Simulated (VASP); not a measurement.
# CdAg (P4/mmm) in VASP: notebook

Runs on CdAg. Level: PBEsol. Tasks: single point.

Everything below comes from runs of VASP 6.6.1. Logs are shortened: lines on timing, memory, paths and dates and some standing lists are left out, and cuts for length are marked.

**1. The cell of the first run**

It takes space group P4/mmm (No. 123, tetragonal). The conventional cell has a = 3.330 Å, b = 3.330 Å, c = 3.230 Å, α = 90.00°, β = 90.00°, γ = 90.00°. Within 3.8 Å of Cd (site symmetry 4/mmm) lie 8 Ag at 2.86 Å and 6 Cd at 3.23 to 3.33 Å. Within 3.8 Å of Ag (site symmetry 4/mmm) lie 8 Cd at 2.86 Å and 6 Ag at 3.23 to 3.33 Å.

**2. Single point, PBEsol**

Input file INCAR:

```
  ALGO = Normal
  EDIFF = 1E-6
  ENCUT = 500
  GGA = PS
  GGA_COMPAT = F
  ISIF = 2
  ISMEAR = 1
  LASPH = T
  LCHARG = T
  LELF = T
  LREAL = F
  LVHAR = T
  LWAVE = F
  NBANDS = 18
  NELM = 120
  PREC = Accurate
  SIGMA = 0.05
```

Input file KPOINTS:

```
k-points
0
Gamma
  10 10 10
```

Input file POSCAR:

```
CdAg
1.0
    3.3300000000      0.0000000000      0.0000000000
    0.0000000000      3.3300000000      0.0000000000
    0.0000000000      0.0000000000      3.2301000000
Cd Ag
1 1
Direct
    0.5000000000      0.5000000000      0.5000000000
    0.0000000000      0.0000000000      0.0000000000
```

Potentials or basis: VASP PAW PBE potentials, release 64 (Cd, Ag).

Run with:

```
> cat potpaw_PBE.64/Cd/POTCAR potpaw_PBE.64/Ag/POTCAR > POTCAR
> mpirun -np 1 vasp_std > vasp.out
```

OUTCAR:

```text
EDIFF = 1E-6
   ENCUT = 500
   GGA = PS
   ISIF = 2
   ISMEAR = 1
   LASPH = T
   LREAL = F
   NELM = 120
   PREC = Accurate

 ion  position               nearest neighbor table
   1  0.500  0.500  0.500-   2 2.86   2 2.86   2 2.86   2 2.86   2 2.86   2 2.86   2 2.86   2 2.86

   2  0.000  0.000  0.000-   1 2.86   1 2.86   1 2.86   1 2.86   1 2.86   1 2.86   1 2.86   1 2.86

  LATTYP: Found a simple tetragonal cell.
 ALAT       =     3.3300000000
 C/A-ratio  =     0.9700000000

  Lattice vectors:

 A1 = (   3.3300000000,   0.0000000000,   0.0000000000)
 A2 = (   0.0000000000,   3.3300000000,   0.0000000000)
 A3 = (   0.0000000000,   0.0000000000,   3.2301000000)

Analysis of symmetry for initial positions (statically):
=====================================================================
 Subroutine PRICEL returns:
 Original cell was already a primitive cell.

 Routine SETGRP: Setting up the symmetry group for a
 simple tetragonal supercell.

 Subroutine GETGRP returns: Found 16 space group operations
 (whereof 16 operations were pure point group operations)
 out of a pool of 16 trial point group operations.

The static configuration has the point symmetry D_4h.

Analysis of symmetry for dynamics (positions and initial velocities):
=====================================================================
 Subroutine PRICEL returns:
 Original cell was already a primitive cell.

 Routine SETGRP: Setting up the symmetry group for a
 simple tetragonal supercell.

 Subroutine GETGRP returns: Found 16 space group operations
 (whereof 16 operations were pure point group operations)
 out of a pool of 16 trial point group operations.

The dynamic configuration has the point symmetry D_4h.

 Subroutine INISYM returns: Found 16 space group operations
 (whereof 16 operations are pure point group operations),
 and found     1 'primitive' translations

----------------------------------------------------------------------------------------

                                     Primitive cell

  volume of cell :      35.8183

  direct lattice vectors                    reciprocal lattice vectors
     3.330000000  0.000000000  0.000000000     0.300300300  0.000000000  0.000000000
     0.000000000  3.330000000  0.000000000     0.000000000  0.300300300  0.000000000
     0.000000000  0.000000000  3.230100000     0.000000000  0.000000000  0.309587938

  length of vectors
     3.330000000  3.330000000  3.230100000     0.300300300  0.300300300  0.309587938

  position of ions in fractional coordinates (direct lattice)
     0.500000000  0.500000000  0.500000000
     0.000000000  0.000000000  0.000000000

  ion indices of the primitive-cell ions
   primitive index   ion index
                 1           1
                 2           2

----------------------------------------------------------------------------------------

 KPOINTS: k-points

Automatic generation of k-mesh.
 Grid dimensions read from file:
 generate k-points for:   10   10   10

 Generating k-lattice:

  Cartesian coordinates                     Fractional coordinates (reciprocal lattice)
     0.030030030  0.000000000  0.000000000     0.100000000  0.000000000  0.000000000
     0.000000000  0.030030030  0.000000000     0.000000000  0.100000000  0.000000000
     0.000000000  0.000000000  0.030958794     0.000000000  0.000000000  0.100000000

  Length of vectors
     0.030030030  0.030030030  0.030958794

  Shift w.r.t. Gamma in fractional coordinates (k-lattice)
     0.000000000  0.000000000  0.000000000

 Subroutine IBZKPT returns following result:
 ===========================================

 Found    126 irreducible k-points:

 Following reciprocal coordinates:
            Coordinates               Weight
  0.000000  0.000000  0.000000      1.000000
  0.100000  0.000000  0.000000      4.000000
  0.200000  0.000000  0.000000      4.000000
  0.300000  0.000000  0.000000      4.000000
  0.400000  0.000000  0.000000      4.000000
  0.500000  0.000000  0.000000      2.000000
[... 16 lines left out ...]
  0.100000  0.000000  0.100000      8.000000
  0.200000  0.000000  0.100000      8.000000
 [... further k-points ...]
   k-points           NKPTS =    126   k-points in BZ     NKDIM =    126   number of bands    NBANDS=     18
   number of dos      NEDOS =    301   number of ions     NIONS =      2
   total plane-waves  NPLWV =  13824
   dimension x,y,z NGX =    24 NGY =   24 NGZ =   24
   dimension x,y,z NGXF=    48 NGYF=   48 NGZF=   48
   ions per type =               1   1
   NGX,Y,Z   is equivalent  to a cutoff of  11.98, 11.98, 12.35 a.u.
   NGXF,Y,Z  is equivalent  to a cutoff of  23.96, 23.96, 24.70 a.u.
 SYSTEM =  unknown system
   PREC   = accura    normal or accurate (medium, high low for compatibility)
   ISTART =      0    job   : 0-new  1-cont  2-samecut
   ICHARG =      2    charge: 1-file 2-atom 10-const
   ISPIN  =      1    spin polarized calculation?
   LNONCOLLINEAR =      F non collinear calculations
   LSORBIT =      F    spin-orbit coupling
   LASPH  =      T    aspherical Exc in radial PAW
   ENCUT  =  500.0 eV  36.75 Ry    6.06 a.u.   6.07  6.07  5.89*2*pi/ulx,y,z
   NELM   =    120;   NELMIN=  2; NELMDL= -5     # of ELM steps
   EDIFF  = 0.1E-05   stopping-criterion for ELM
   LREAL  =      F    real-space projection
   EDIFFG = 0.1E-04   stopping-criterion for IOM
   NSW    =      0    number of steps for IOM
   IBRION =     -1    ionic relax: 0-MD 1-quasi-New 2-CG
   NFREE  =      0    steps in history (QN), initial steepest desc. (CG)
   ISIF   =      2    stress and relaxation
   ISYM   =      2    0-nonsym 1-usesym 2-fastsym
   POTIM  = 0.5000    time-step for ionic-motion
   TEBEG  =    0.0;   TEEND  =   0.0 temperature during run
   PSTRESS=    0.0 pullay stress
   NELECT =      23.0000    total number of electrons
   NUPDOWN=      -1.0000    fix difference up-down
   EMIN   =  10.00;   EMAX   =-10.00  energy-range for DOS
   EFERMI =   0.00;   METHOD = LEGACY
   ISMEAR =     1;   SIGMA  =   0.05  broadening in eV -4-tet -1-fermi 0-gaus
   EFERMI_NEDOS =   21; number of points for ismear=-14 and -15
   IALGO  =     38    algorithm
   IMIX   =      4    mixing-type and parameters
     AMIX     =   0.40;   BMIX     =  1.00
     AMIX_MAG =   1.60;   BMIX_MAG =  1.00
  volume/ion in A,a.u.               =      17.91       120.86
  Fermi-wavevector in a.u.,A,eV,Ry     =   1.412373  2.668997 27.140854  1.994796
  Thomas-Fermi vector in A             =   2.534128
   LORBIT       =      0    0 simple, 1 ext, 2 COOP (PROOUT), +10 PAW based schemes
   GGA     = PS    functional components
   LHFCALC =     F    Hartree Fock is set to
   AEXX    =    0.0000 exact exchange contribution
   IVDW    =     0    specifies the selected vdW correction
   LEPSILON=     F    determine dielectric tensor
   LRPA    =     F    only Hartree local field effects (RPA)
 non-spin polarized calculation
 Methfessel and Paxton  Order N= 1 SIGMA  =   0.05
  energy-cutoff  :      500.00
  volume of cell :       35.82
 maximum number of plane-waves:       928
   NGX = 13   NGY = 13   NGZ = 11

 number of electron      23.0000010 magnetization

 Free energy of the ion-electron system (eV)
  ---------------------------------------------------
  ext. energy  EPLUGINS =         0.00000000
  ---------------------------------------------------
  free energy    TOTEN  =        -4.65017203 eV

  energy without entropy =       -4.65029355  energy(sigma->0) =       -4.65021254

 E-fermi :   6.1014     XC(G=0): -12.1995

 val. band max:        6.0695150677   @ k =   0.4000   0.4000   0.4000
 cond. band min:       6.1442614916   @ k =   0.3000   0.2000   0.4000
 fundamental gap:      0.0747464240
 Fermi energy:         6.1014312161

 k-point     1 :       0.0000    0.0000    0.0000
  band No.  band energies     occupation
      1      -3.5361      2.00000
      2      -3.5000      2.00000
      3      -3.0804      2.00000
      4      -2.7796      2.00000
      5      -2.7221      2.00000
      6      -2.7221      2.00000
[... 10 lines left out ...]
     17      17.4465      0.00000
     18      22.8421      0.00000

 k-point     2 :       0.1000    0.0000    0.0000
  band No.  band energies     occupation
      1      -3.5105      2.00000
      2      -3.4518      2.00000
      3      -2.9224      2.00000
      4      -2.7900      2.00000
      5      -2.7331      2.00000
      6      -2.7098      2.00000
[... 10 lines left out ...]
     17      17.7576      0.00000
     18      22.2805      0.00000

 k-point     3 :       0.2000    0.0000    0.0000
  band No.  band energies     occupation
      1      -3.4482      2.00000
      2      -3.3266      2.00000
      3      -2.8170      2.00000
      4      -2.7616      2.00000
      5      -2.6773      2.00000
      6      -2.4472      2.00000
[... 10 lines left out ...]
     17      20.3371      0.00000
     18      21.1991      0.00000

 k-point     4 :       0.3000    0.0000    0.0000
  band No.  band energies     occupation
      1      -3.3700      2.00000
      2      -3.1742      2.00000
      3      -2.8500      2.00000
      4      -2.7965      2.00000
      5      -2.6362      2.00000
      6      -1.6869      2.00000
[... 375 lines left out ...]
      4      -2.7647      2.00000
      5      -2.7402      2.00000
      6      -2.7402      2.00000
[... 10 lines left out ...]
     17      18.7440      0.00000
     18      22.6845      0.00000

 k-point    23 :       0.1000    0.0000    0.1000
  band No.  band energies     occupation
      1      -3.4526      2.00000
      2      -3.4206      2.00000
      3      -2.8517      2.00000
      4      -2.7928      2.00000
      5      -2.7166      2.00000
      6      -2.6642      2.00000
[... 10 lines left out ...]
     17      18.7903      0.00000
     18      21.7927      0.00000

 k-point    24 :       0.2000    0.0000    0.1000
  band No.  band energies     occupation
      1      -3.3971      2.00000
      2      -3.2894      2.00000
      3      -2.8505      2.00000
      4      -2.8329      2.00000
      5      -2.6887      2.00000
      6      -2.2345      2.00000
[... 10 lines left out ...]
     17      20.2297      0.00000
     18      20.4819      0.00000

 [... further k-points ...]
[... 5 lines left out ...]
  --------------------------------------------------------------------------------------
  -------------------------------------------------------------------------------------
  Total        0.4319640      0.4319640      0.1448325      0.0000000     -0.0000000      0.0000000
  in kB       19.3220736     19.3220736      6.4784642      0.0000000     -0.0000000      0.0000000
  external PRESSURE =      15.0408704 kB  Pullay stress =       0.0000000 kB

 VOLUME and BASIS-vectors are now :
 -----------------------------------------------------------------------------
  energy-cutoff  :      500.00
  volume of cell :       35.82
      direct lattice vectors                 reciprocal lattice vectors
     3.330000000  0.000000000  0.000000000     0.300300300  0.000000000  0.000000000
     0.000000000  3.330000000  0.000000000     0.000000000  0.300300300  0.000000000
     0.000000000  0.000000000  3.230100000     0.000000000  0.000000000  0.309587938

 POSITION                                       TOTAL-FORCE (eV/Angst)
 -----------------------------------------------------------------------------------
      1.66500      1.66500      1.61505         0.000000      0.000000      0.000000
      0.00000      0.00000      0.00000         0.000000      0.000000      0.000000
 -----------------------------------------------------------------------------------
    total drift:                                0.000000      0.000000     -0.000000

  FREE ENERGIE OF THE ION-ELECTRON SYSTEM (eV)
  ---------------------------------------------------
  free  energy   TOTEN  =        -4.6501720298 eV

  energy  without entropy=       -4.6502935491  energy(sigma->0) =       -4.65021254
```

It took 56 s on 1 thread of Intel Xeon 8481C, shared host; peak memory 0.2 GiB.

What came out:

| Item | Value |
| --- | --- |
| Free energy | -4.6502 eV |
| Pressure | 1.5 GPa |
| Band gap on the k mesh | zero (an odd number of electrons rules out a gap without spin polarisation) |

Caveat: the PAW data sets were made with another functional, which shifts forces and pressure a little.

**3. Single point, PBEsol**

This run uses another cell than the first one, of 18.65 Å³/atom.

Input file INCAR:

```
ALGO     = Normal         # electronic algorithm
EDIFF    = 1E-6           # SCF threshold, eV
ENCUT    = 500            # plane-wave cutoff, eV
GGA      = PS             # functional
GGA_COMPAT= False        
ISIF     = 2              # what is computed and relaxed
ISMEAR   = 1              # smearing method
LASPH    = True           # aspherical terms in the spheres
LCHARG   = False          # write CHGCAR
LREAL    = False          # projectors in reciprocal space
LWAVE    = False          # write WAVECAR
NBANDS   = 18             # bands
NELM     = 120            # most SCF steps
PREC     = Accurate       # precision mode
SIGMA    = 0.05           # smearing width, eV
```

KPOINTS is that of step 2.

POSCAR, as its differences from that of step 2:

```diff
@@ -4,3 +4,3 @@
     0.0000000000      3.3300000000      0.0000000000
-    0.0000000000      0.0000000000      3.2301000000
+    0.0000000000      0.0000000000      3.3633000000
 Cd Ag
```

Potentials or basis: VASP PAW PBE potentials, release 64 (Cd, Ag).

Run with:

```
> cat potpaw_PBE.64/Cd/POTCAR potpaw_PBE.64/Ag/POTCAR > POTCAR
> mpirun -np 1 vasp_std > vasp.out
```

OUTCAR:

```text
EDIFF = 1E-6
   ENCUT = 500
   GGA = PS
   ISIF = 2
   ISMEAR = 1
   LASPH = True
   LREAL = False
   NELM = 120
   PREC = Accurate

 ion  position               nearest neighbor table
   1  0.500  0.500  0.500-   2 2.89   2 2.89   2 2.89   2 2.89   2 2.89   2 2.89   2 2.89   2 2.89

   2  0.000  0.000  0.000-   1 2.89   1 2.89   1 2.89   1 2.89   1 2.89   1 2.89   1 2.89   1 2.89

  LATTYP: Found a simple tetragonal cell.
 ALAT       =     3.3300000000
 C/A-ratio  =     1.0100000000

[... 694 lines left out ...]

  FORCE on cell =-STRESS in cart. coord.  units (eV):
  Direction    XX          YY          ZZ          XY          YZ          ZX
  --------------------------------------------------------------------------------------
  -------------------------------------------------------------------------------------
  Total       -0.5826791     -0.5826791     -0.4707122      0.0000000      0.0000000      0.0000000
  in kB      -25.0314448    -25.0314448    -20.2214346      0.0000000      0.0000000      0.0000000
  external PRESSURE =     -23.4281081 kB  Pullay stress =       0.0000000 kB

 VOLUME and BASIS-vectors are now :
 -----------------------------------------------------------------------------
  energy-cutoff  :      500.00
  volume of cell :       37.30
      direct lattice vectors                 reciprocal lattice vectors
     3.330000000  0.000000000  0.000000000     0.300300300  0.000000000  0.000000000
     0.000000000  3.330000000  0.000000000     0.000000000  0.300300300  0.000000000
     0.000000000  0.000000000  3.363300000     0.000000000  0.000000000  0.297327030

 POSITION                                       TOTAL-FORCE (eV/Angst)
 -----------------------------------------------------------------------------------
      1.66500      1.66500      1.68165         0.000000      0.000000      0.000000
      0.00000      0.00000      0.00000         0.000000      0.000000      0.000000
 -----------------------------------------------------------------------------------
    total drift:                                0.000000      0.000000     -0.000000

  FREE ENERGIE OF THE ION-ELECTRON SYSTEM (eV)
  ---------------------------------------------------
  free  energy   TOTEN  =        -4.6412055583 eV

  energy  without entropy=       -4.6408614186  energy(sigma->0) =       -4.64109085
```

OSZICAR:

```text
N       E                     dE             d eps       ncg     rms          rms(c)
DAV:   1     0.147725576969E+03    0.14773E+03   -0.11638E+04  4640   0.119E+03
DAV:   2    -0.210107558397E+01   -0.14983E+03   -0.14379E+03  4680   0.306E+02
DAV:   3    -0.509058490770E+01   -0.29895E+01   -0.29827E+01  5138   0.501E+01
DAV:   4    -0.509839116027E+01   -0.78063E-02   -0.78056E-02  4796   0.236E+00
DAV:   5    -0.509844834773E+01   -0.57187E-04   -0.57187E-04  4866   0.213E-01    0.646E+00
DAV:   6    -0.467226228899E+01    0.42619E+00   -0.14816E+00  4648   0.126E+01    0.413E+00
DAV:   7    -0.464829999742E+01    0.23962E-01   -0.39216E-02  4684   0.317E+00    0.259E+00
DAV:   8    -0.464139636999E+01    0.69036E-02   -0.85825E-03  4740   0.905E-01    0.427E-01
DAV:   9    -0.464119299543E+01    0.20337E-03   -0.10835E-03  4734   0.450E-01    0.936E-02
DAV:  10    -0.464120644437E+01   -0.13449E-04   -0.52680E-05  4926   0.950E-02    0.255E-02
DAV:  11    -0.464120545987E+01    0.98450E-06   -0.12536E-05  4736   0.586E-02    0.293E-03
DAV:  12    -0.464120555828E+01   -0.98411E-07   -0.38129E-07  2410   0.635E-03
   1 F= -.46412056E+01 E0= -.46410908E+01  d E =-.344140E-03
```

It took 32 s on 1 thread of Intel Xeon 8481C, shared host; peak memory 0.21 GiB.

Results:

* Free energy: -4.6412 eV
* Pressure: -2.3 GPa
* Band gap on the k mesh: zero (an odd number of electrons rules out a gap without spin polarisation)

Stress tensor (GPa, compression positive):
```
-2.50  0.00  0.00
 0.00 -2.50  0.00
 0.00  0.00 -2.02
```

Levels at points of the mesh, in eV from the Fermi level:
```csv
k point,band 9,band 10,band 11,band 12,band 13,band 14,band 15,band 16
"(0.00, 0.00, 0.00)",-4.30,-4.30,-4.29,4.80,5.07,5.07,9.43,10.66
"(0.50, 0.00, 0.00)",-4.93,-4.67,-4.46,-2.84,10.09,10.34,10.46,10.73
"(0.50, 0.50, 0.00)",-4.40,-4.03,-1.42,-1.42,1.40,1.87,11.03,11.67
"(0.00, 0.00, 0.50)",-4.93,-4.77,-4.45,-2.93,10.25,10.25,10.65,10.65
"(0.50, 0.00, 0.50)",-4.38,-4.05,-1.48,-1.46,1.31,1.77,11.24,11.84
"(0.50, 0.50, 0.50)",-4.03,-4.01,2.30,4.09,4.09,4.13,4.22,4.22
```

Caveat: the PAW data sets were made with another functional, which shifts forces and pressure a little.

[end of part 1 of 2]

The gap in the log of VASP goes by the Fermi energy; the results here count the filled bands.